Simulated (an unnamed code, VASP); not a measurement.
# Te2Mo: VASP beside the unnamed code

Wanted: the spread between two codes on one cell, functional and k mesh. The cell is taken from a series of runs on this material, whose earlier steps may have relaxed, scaled, displaced or heated it; both programs get it as it stands.

Method: plane waves, with VASP 6.6.1 beside it; LDA, in the unnamed code.

In doubt: the program warns that the response may not be converged on this k-mesh, which bears on the force constants and all frequencies.

## (1) The starting structure

Symmetry: P6_3/mmc, No. 194, hexagonal system. The conventional cell has a = 3.406 Å, b = 3.406 Å, c = 13.178 Å, α = 90.00°, β = 90.00°, γ = 120.00°. Mo has 6 Te at 2.67 Å nearest. Te has 3 Mo at 2.67 Å nearest. Farther neighbours and most contacts between anions are not listed.

As a file:

```cif
data_structure
_symmetry_space_group_name_H-M 'P6_3/mmc'
_symmetry_Int_Tables_number 194
_cell_length_a 3.4061
_cell_length_b 3.4061
_cell_length_c 13.1781
_cell_angle_alpha 90.000
_cell_angle_beta 90.000
_cell_angle_gamma 120.000
_cell_volume 132.40
loop_
_atom_site_label
_atom_site_type_symbol
_atom_site_symmetry_multiplicity
_atom_site_Wyckoff_symbol
_atom_site_fract_x
_atom_site_fract_y
_atom_site_fract_z
_atom_site_occupancy
Mo1 Mo 2 c 0.33333 0.66667 0.25000 1
Te1 Te 4 f 0.33333 0.66667 0.61297 1
```

## (2) the unnamed code: zone-centre phonons, LDA

The unnamed code runs on its PAW soft_1 files.

Second derivatives magnify differences that forces hide, and they need a tight electronic threshold.

Contents of input.yaml:

```yaml
crystal:
  lattice:
    - [3.4061149101, 0.0, 0.0]
    - [-1.703057455, 2.9497820404, 0.0]
    - [0.0, 0.0, 13.178109347]
  atoms:
    - { symbol: Mo, position: [0.3333333333, 0.6666666667, 0.25] }
    - { symbol: Mo, position: [0.6666666667, 0.3333333333, 0.75] }
    - { symbol: Te, position: [0.3333333333, 0.6666666667, 0.612967639] }
    - { symbol: Te, position: [0.6666666667, 0.3333333333, 0.112967639] }
    - { symbol: Te, position: [0.3333333333, 0.6666666667, 0.887032361] }
    - { symbol: Te, position: [0.6666666667, 0.3333333333, 0.387032361] }
kpoints:
  mp_grid: { grid: [9, 9, 2] }
hamiltonian:
  xc: lda
  pseudopotentials: { kind: paw, paw: { folder: soft_1 }, xc_functional: pbe }
scf:
  occupations: { method: fixed }
output:
  eigenvalues: true
phonons:
  method: dfpt
  dielectric: true
  rigid_motions: translations
```

Launch:

```sh
$ dft run input.yaml --threads 8 --pin off --max-ram 16384MiB --backend cpu --events-out ev --progress --plain --runs-dir out
```

Numbers of over 12 decimals in the logs are rounded to 6 here.

Output:

```text
Engine: dft, aarch64-unknown-linux-gnu
Pseudopotentials: kind: paw
Pseudopotential: Mo, paw, valence charge 14, recommended cutoff 420 eV (normal), soft_1/Mo.paw
Pseudopotential: Te, paw, valence charge 16, recommended cutoff 420 eV (normal), soft_1/Te.paw
Functional definition: SPW92
  exchange = slater_x
  correlation = pw_c
Crystal: 6 atoms, lattice volume = 132.404 Å³
Basis set: ecut = 420 eV, 2613 PW (Γ), exchange–correlation on 48×48×180 points (8 copies of the dense FFT grid, shifted against one another)
Bands: 56, of which v1, the nominal top of the filled ones, is band 46 counted from 1 (45 counted from 0)
Symmetry: 24 space group operations
k-points: 50 of 162 (irreducible under 2 space group operations, time reversal used)
Non-local potential: Mo, projectors of the file, l = 0: 3, l = 1: 2, l = 2: 2, l = 3: 1
Non-local potential: Te, projectors of the file, l = 0: 2, l = 1: 2, l = 2: 2, l = 3: 1
PAW form: soft (Blöchl's): semilocal exchange-correlation on the pseudo side does not see the compensation charge
PAW frozen core: Mo, regenerated for the run's functional, and the local potential with it (the file was generated under x = pbe(κ = 0.804, μ = 0.219515), c = pbe(β = 0.066725))
PAW frozen core: Te, regenerated for the run's functional, and the local potential with it (the file was generated under x = pbe(κ = 0.804, μ = 0.219515), c = pbe(β = 0.066725))
PAW one-centre angular grid: Mo, 590 points (default); XC on 64 Gauss nodes
PAW one-centre angular grid: Te, 590 points (default); XC on 64 Gauss nodes
Initial density: superposition of atomic densities (chi_scale 0.1, normalization cell, long waves kept (reshape's long-wave potential 0.01 eV rms))
Initial wavefunctions: pseudopotential atomic-orbital guess
Functional: x = slater, c = lda
SCF iter   1: F=—  HF=-36997.968840 eV  |F-HF|=—  |Δ(HF+E_count)|=         —  Δρ=5.55e-2  dr2=5.40e0  ethr=3.10e-3  ⟨swp⟩=5.0  Hψ=9216  notcnv=0  defer=352
preconditioner: auto → Resta (q_TF=auto, 2.568 Å⁻¹)  ε∞=6.5  [insulator: Δε(μ)=0.459 eV  Ē_g=8.266 eV  n_scr=52 (ndim 8)  ℏωp=19.4 eV  f_vac=0.000  ε∞_Penn≈6.5]
SCF iter   2: F=—  HF=-36996.808740 eV  |F-HF|=—  |Δ(HF+E_count)|=    1.16e0  Δρ=2.06e-2  dr2=1.91e0  ethr=3.10e-3  ⟨swp⟩=2.9  Hψ=4859  notcnv=0  defer=322
SCF iter   3: F=—  HF=-36996.549147 eV  |F-HF|=—  |Δ(HF+E_count)|=   2.60e-1  Δρ=1.36e-2  dr2=3.29e-1  ethr=2.07e-3  ⟨swp⟩=2.0  Hψ=3044  notcnv=0  defer=358
SCF iter   4: F=—  HF=-36996.458414 eV  |F-HF|=—  |Δ(HF+E_count)|=   9.07e-2  Δρ=3.68e-3  dr2=2.82e-2  ethr=3.58e-4  ⟨swp⟩=2.1  Hψ=3639  notcnv=0  defer=392
SCF iter   5: F=—  HF=-36996.450903 eV  |F-HF|=—  |Δ(HF+E_count)|=   7.51e-3  Δρ=7.38e-4  dr2=1.30e-3  ethr=3.06e-5  ⟨swp⟩=2.2  Hψ=3488  notcnv=0  defer=397
SCF iter   6: F=—  HF=-36996.450680 eV  |F-HF|=—  |Δ(HF+E_count)|=   2.23e-4  Δρ=1.25e-4  dr2=4.08e-5  ethr=1.41e-6  ⟨swp⟩=2.0  Hψ=3691  notcnv=0  defer=393
SCF iter   7: F=—  HF=-36996.450679 eV  |F-HF|=—  |Δ(HF+E_count)|=   5.05e-7  Δρ=3.93e-5  dr2=2.20e-6  ethr=4.44e-8  ⟨swp⟩=2.5  Hψ=4888  notcnv=0  defer=305
SCF iter   8: F=—  HF=-36996.450682 eV  |F-HF|=—  |Δ(HF+E_count)|=   2.99e-6  Δρ=9.93e-6  dr2=1.83e-7  ethr=2.39e-9  ⟨swp⟩=2.6  Hψ=5050  notcnv=0  defer=146
SCF iter   9: F=—  HF=-36996.450682 eV  |F-HF|=—  |Δ(HF+E_count)|=   1.25e-9  Δρ=2.92e-6  dr2=8.84e-9  ethr=1.99e-10  ⟨swp⟩=3.0  Hψ=4698  notcnv=0  defer=145
SCF iter  10: F=—  HF=-36996.450682 eV  |F-HF|=—  |Δ(HF+E_count)|=   1.24e-9  Δρ=1.02e-6  dr2=1.08e-9  ethr=9.61e-12  ⟨swp⟩=2.0  Hψ=4814  notcnv=0  defer=146
SCF iter  11: F=-36996.450682 eV  HF=-36996.450682 eV  |F-HF|=2.18e-11  |Δ(HF+E_count)|=  2.26e-10  Δρ=1.66e-7  dr2=4.70e-11  ethr=1.00e-12  ⟨swp⟩=13.4  Hψ=19735  notcnv=0
SCF 1 converged in 11 iterations: F = -36996.450682 eV  dr2 = 4.70e-11
  greatest PAW one-centre occupation: 0.999 electrons in one spin orbital (limit 2), on the Te atom at site 4 (counted from 0), in its partial waves of l = 2
NSCF: frozen V_eff on 31 k-points
DFPT response loops at Γ: preconditioner auto → Resta (q_TF=auto, 2.568 Å⁻¹)  ε∞=13.0 (no band partly filled); β = 1.00, the filter's whole step (`scf.mixing.beta` (0.50) is not read by the response loops at its default; to damp them type it under 1.00, their step now; it binds the ground state too); Broyden in place of MSR1
── the response to a field inside a basis, on 12×12×4 k-points: an SCF that follows is theirs, and a resumed run solves both again ──
Bands: 47, of which v1, the nominal top of the filled ones, is band 46 counted from 1 (45 counted from 0)
k-points: 84 of 576 (irreducible under 8 space group operations)
Initial density: handed on by an earlier stage of this run
Initial wavefunctions: pseudopotential atomic-orbital guess (no wavefunctions were taken with the density)
Eigensolver: Dense (84 Hₖ)
SCF iter   1: F=—  HF=-36996.106445 eV  |F-HF|=—  |Δ(HF+E_count)|=         —  Δρ=4.02e-4  dr2=1.21e-4  ethr=1.00e-1
preconditioner: auto → Resta (q_TF=auto, 2.568 Å⁻¹)  ε∞=11.1  [insulator: Δε(μ)=0.300 eV  Ē_g=6.092 eV  n_scr=52 (ndim 8)  ℏωp=19.4 eV  f_vac=0.001  ε∞_Penn≈11.1]
SCF iter   2: F=—  HF=-36996.106432 eV  |F-HF|=—  |Δ(HF+E_count)|=   1.23e-5  Δρ=2.35e-4  dr2=5.33e-5  ethr=1.32e-7
SCF iter   3: F=—  HF=-36996.106426 eV  |F-HF|=—  |Δ(HF+E_count)|=   5.89e-6  Δρ=4.76e-5  dr2=4.63e-6  ethr=5.79e-8
SCF iter   4: F=—  HF=-36996.106425 eV  |F-HF|=—  |Δ(HF+E_count)|=   1.23e-6  Δρ=1.10e-5  dr2=2.32e-7  ethr=5.03e-9
SCF iter   5: F=—  HF=-36996.106425 eV  |F-HF|=—  |Δ(HF+E_count)|=   1.73e-9  Δρ=8.30e-6  dr2=2.76e-7  ethr=2.52e-10
SCF iter   6: F=-36996.106425 eV  HF=-36996.106425 eV  |F-HF|=1.14e-9  |Δ(HF+E_count)|=   2.75e-8  Δρ=2.14e-6  dr2=7.96e-9  ethr=2.52e-10
SCF 1 converged in 6 iterations: F = -36996.106425 eV  dr2 = 7.96e-9
DFPT response loops at Γ: preconditioner auto → Resta (q_TF=auto, 2.568 Å⁻¹)  ε∞=14.1 (no band partly filled); β = 1.00, the filter's whole step (`scf.mixing.beta` (0.50) is not read by the response loops at its default; to damp them type it under 1.00, their step now; it binds the ground state too); Broyden in place of MSR1
WARN: field response: ε∞ stands inside a basis, on 12×12×4 points; the force constants stand on the 9×9×2 k-mesh, whose period is 10.23 times the interband length at k = (0.3333, 0.3333, 0.0000), direct gap 0.757 eV, under 14: take them and everything formed from them as unconverged, and compare with a denser kpoints.mp_grid
SCF converged after 11 iterations
Free energy (F): -36996.450682 eV
Harris-Foulkes:  -36996.450682 eV  (|F-HF|=2.18e-11)
Internal energy: -36996.450682 eV  (E = F + TS)
E sigma→0 (E₀):  -36996.450682 eV
Fermi energy:    14.695694 eV
--- Per-component energies (eV) ---
  E_band       = -969.377003
  E_kinetic    = 1553.686997
  E_local      = -7677.403244  (includes V_loc(G=0)·N_el)
  E_nonlocal   = 599.162657
  E_hartree    = 3669.982640
  E_xc         = -844.669792
  E_vxc        = -857.214802  (∫ρ·V_xc dr)
  E_paw        = -24280.022260  (= ΣΔE_a)
  E_vpaw       = -1927.574014  (= ΣTr[D̂ρ^β])
  E_aug_tail   = 0.000387  (compensation charges beyond the density's cutoff)
  E_ewald      = -10020.848267
  E_core_change = 3.660200  (= ΣΔE_core)
  E_smearing   = -0.000000  (= −TS)
  E_closure    = 0.000000  (closes the sum)
  Σ components = -36996.450682   (vs F -36996.450682, Δ=0.00e0)
--- Band table (eV; the first three rows and the last of 50) ---
  k-point 0: bands = [... 42 lower, 13.4893, 13.4893, 14.5769, 14.6264, 17.5427, 17.5427, 17.7234, 17.7234, ... 6 higher]
  k-point 1: bands = [... 42 lower, 13.4541, 13.4541, 14.5959, 14.5959, 17.5852, 17.5852, 17.5852, 17.5852, ... 6 higher]
  k-point 2: bands = [... 42 lower, 13.2572, 13.4101, 14.3145, 14.6957, 16.9576, 17.0099, 17.1659, 17.2546, ... 6 higher]
  k-point 49: bands = [... 42 lower, 12.7855, 12.7855, 13.7865, 13.7865, 15.4926, 15.4926, 16.2646, 16.2646, ... 6 higher]
--- Phonons (Γ-DFPT): 4 representative perturbations + reference, on 50 of 162 k-points (Σ response iterations 13) ---
  k mesh reduced under 2 symmetry operations, with k and −k counted as one. Each operation leaves every solved perturbation unchanged. A smaller set is not considered because the run solves the response to a homogeneous field
  ASR residual: 2.197e-4 → 0.000e0 eV/Å²; symmetrization residual: 3.581e-5 eV/Å²
  ASR residual per site (eV/Å²): 2.20e-4 2.20e-4 1.03e-4 1.03e-4 1.03e-4 1.03e-4
  Γ frequencies (cm⁻¹): 0.00 0.00 0.00 41.84 41.84 64.97 121.93 121.93 126.91 126.91 178.46 189.62 245.28 245.28 245.40 245.40 295.94 305.56
  ε∞ (high-frequency dielectric tensor):
       21.350846    -0.000000    -0.000000
       -0.000000    21.350846     0.000000
       -0.000000     0.000000    16.808077
  ε⁰ (static dielectric tensor: ions relaxed, cell fixed):
       23.350395    -0.000000    -0.000000
       -0.000000    23.350395    -0.000000
       -0.000000    -0.000000    17.397630
  ε⁰ − ε∞ (ionic part):
        1.999548    -0.000000    -0.000000
       -0.000000     1.999548    -0.000000
       -0.000000    -0.000000     0.589553
  softest optical mode at Γ: 41.84 cm⁻¹; the repairs (sum rule, projections) moved no ω² at Γ by more than (1.57 cm⁻¹)²
  Born effective charges Z* (e; rows j = field, columns β = displacement):
    site 0:
        -3.35950    0.00000   -0.00000
         0.00000   -3.35950    0.00000
         0.00000   -0.00000   -2.20091
    site 1:
        -3.35950    0.00000   -0.00000
         0.00000   -3.35950    0.00000
         0.00000   -0.00000   -2.20091
    site 2:
         1.67975   -0.00000   -0.00000
        -0.00000    1.67975   -0.00000
        -0.00000   -0.00000    1.10045
    site 3:
         1.67975   -0.00000    0.00000
        -0.00000    1.67975    0.00000
         0.00000    0.00000    1.10045
    site 4:
         1.67975   -0.00000    0.00000
        -0.00000    1.67975    0.00000
         0.00000    0.00000    1.10045
    site 5:
[...]
Z* charge neutrality: 4.891e-3 e pre-enforcement
  solved inside a basis spanned on kpoints, on 12×12×4 k-points, its susceptibility summed on 22×22×6: ε∞ is read to err by 9.2e-2, Z* by 3.9e-2 e (field_mesh: kpoints solves on kpoints); Z* is corrected for what the basis lacks
  optical modes at Γ without the LO–TO term, one row a degenerate level:
      ω (cm⁻¹)  modes    IR ((D/Å)²/amu)
[...]
optical modes at Γ + LO–TO along q̂ = [1.0000, 0.0000, 0.0000]:
      ω (cm⁻¹)  modes    IR ((D/Å)²/amu)
[...]
optical modes at Γ + LO–TO along q̂ = [0.0000, 1.0000, 0.0000]:
      ω (cm⁻¹)  modes    IR ((D/Å)²/amu)
[...]
optical modes at Γ + LO–TO along q̂ = [0.0000, 0.0000, 1.0000]:
      ω (cm⁻¹)  modes    IR ((D/Å)²/amu)
[...]
121.93      2             0.0000
        126.91      2             0.0000
        178.46      1             0.0000
        189.62      1             0.0000
        245.28      2            14.9362
        245.40      2             0.0000
        301.08      1             3.2053
        305.56      1             0.0000
```

Run time: 2.6 min. Hardware: 8 threads of Arm Neoverse N1, shared host; peak memory 1.9 GiB.

[end of part 1 of 3]

[Lines on the potential files, build, host, timing and source positions are cut from VASP's logs without a mark.]

[Logs are printed without paths, hosts, clocks, repeated set-up lines and the standing remarks that a program may print on its own settings, such as how far it seeks lower states.]

[Hosts, paths, dates, database ids (printed as entryN), source tags and the programs' standing remarks are cut or masked in the printed files.]

[VASP runs that did not converge can be left out without a line of their own.]
